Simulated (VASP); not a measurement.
# TiAl: convergence, core levels, initial state

TiAl, slab, 6 atoms in the cell. LDA, core levels, initial state; PAW potentials Al, Ti_sv (LDA set). VASP 6.6.1.

Wanted: core level below the reference within 0.02 eV.

POSCAR:
```
TiAl
1.0
    2.8373000000      0.0000000000      0.0000000000
    0.0000000000      2.8373000000      0.0000000000
    0.0000000000      0.0000000000     25.1477500000
Al Ti
3 3
Direct
    0.5000000000      0.5000000000      0.2982374169
    0.5000000000      0.5000000000      0.4596474834
    0.5000000000      0.5000000000      0.6210575499
    0.0000000000      0.0000000000      0.3789424501
    0.0000000000      0.0000000000      0.5403525166
    0.0000000000      0.0000000000      0.7017625831
```

The series start from ENCUT (eV): 450; k mesh: 19 × 19 × 1; EDIFF (eV): 1e-7; ALGO: Normal; PREC: Accurate. Each series keeps the choices made before it, and each single choice may use up half of a tolerance.

## ENCUT (eV)

| ENCUT (eV) | Core level below the reference, largest deviation (eV) | SCF iterations | Time (s) |
|---|---|---|---|
| 300 | 0.045 | 31 | 27 |
| 350 | 0.045 | 30 | 44 |
| 450 | 0.006 | 30 | 69 |
| 500 | 0.001 | 30 | 81 |
| 550 | 0.002 | 31 | 78 |
| 700 (reference) | 0.000 | 31 | 105 |

Chosen: 450, the loosest value from which every tighter one stays within half of the tolerance.

## k mesh

| k mesh | Core level below the reference, largest deviation (eV) | SCF iterations | Time (s) |
|---|---|---|---|
| 9 × 9 × 1 | 0.077 | 30 | 19 |
| 11 × 11 × 1 | 0.012 | 30 | 25 |
| 14 × 14 × 1 | 0.023 | 30 | 37 |
| 16 × 16 × 1 | 0.019 | 30 | 47 |
| 19 × 19 × 1 | 0.018 | 30 | 69 |
| 23 × 23 × 1 | 0.009 | 30 | 79 |
| 27 × 27 × 1 (reference) | 0.000 | 30 | 104 |

Chosen: 23 × 23 × 1.

## EDIFF (eV)

| EDIFF (eV) | Core level below the reference, largest deviation (eV) | SCF iterations | Time (s) |
|---|---|---|---|
| 0.0001 | 0.006 | 18 | 53 |
| 1e-5 | 0.001 | 27 | 66 |
| 1e-6 | 0.000 | 29 | 71 |
| 1e-7 | 0.000 | 30 | 79 |
| 1e-8 (reference) | 0.000 | 32 | 80 |

Chosen: 0.0001.

## ALGO

| ALGO | Core level below the reference, largest deviation (eV) | SCF iterations | Time (s) |
|---|---|---|---|
| Normal | 0.000 | 18 | 53 |
| Fast | 0.006 | 27 | 82 |
| All | 0.214 | 49 | 112 |

Chosen: Normal; no other choice that stays within half of the tolerance saves 30 % of the time.

All of these runs have EDIFF = 0.0001, as chosen above, so part of the differences may be unfinished self-consistency.

## PREC

| PREC | Core level below the reference, largest deviation (eV) | SCF iterations | Time (s) |
|---|---|---|---|
| Accurate | 0.000 | 18 | 53 |
| Normal | 0.001 | 18 | 30 |

Chosen: Normal, the fastest of those that stay within half of the tolerance.

## All choices together

| Input | Core level below the reference, largest deviation (eV) |
|---|---|
| defaults, on a 16 × 16 × 1 mesh (naive) | 0.032 |
| chosen settings | 0.019 |
| reference settings throughout | 0.000 |

The tolerance is met.

Values of the reference run: Core level below the reference: 64.55, 63.74, 63.74, 437.6, 437.5, 437.9 eV below the Fermi level.

## The input

INCAR:
```
GGA = CA
PREC = Normal
ENCUT = 450
EDIFF = 1E-4
LREAL = F
LASPH = T
ALGO = Normal
NELM = 120
LWAVE = F
LCHARG = F
ISMEAR = 0
SIGMA = 0.02
ICORELEVEL = 1
KPAR = 4
```

KPOINTS:
```
Automatic mesh
0
Gamma
  23 23 1
  0 0 0
```

Commands:
```
cat potpaw_LDA.64/Al/POTCAR potpaw_LDA.64/Ti_sv/POTCAR > POTCAR
mpirun -np 4 vasp_std > vasp.out
```

Limits: Levels are depths of Al 2p, Ti 2p below the Fermi level, elements in the POSCAR's order; the Al and Ti sites differ; a column by element shows one of them, the first in the POSCAR or the atom that is moved; the slab has no dipole correction, so unlike faces leave a field in it that shifts levels from layer to layer; at EDIFF = 0.0001 ALGO = All ends 10.7 times the tolerance away, so this threshold isn't safe for every algorithm.

The chosen input took VASP 6.6.1 30 s on 4 cores (Intel Xeon 6975P-C (Granite Rapids)), a shared host.

## An input that fails: threshold far too loose

It runs to its end, but against the unchanged starting input it is off by 0.063 eV in the core level below the reference.

Changes against the starting input:
```
- EDIFF = 1e-07
+ EDIFF = 0.01
```
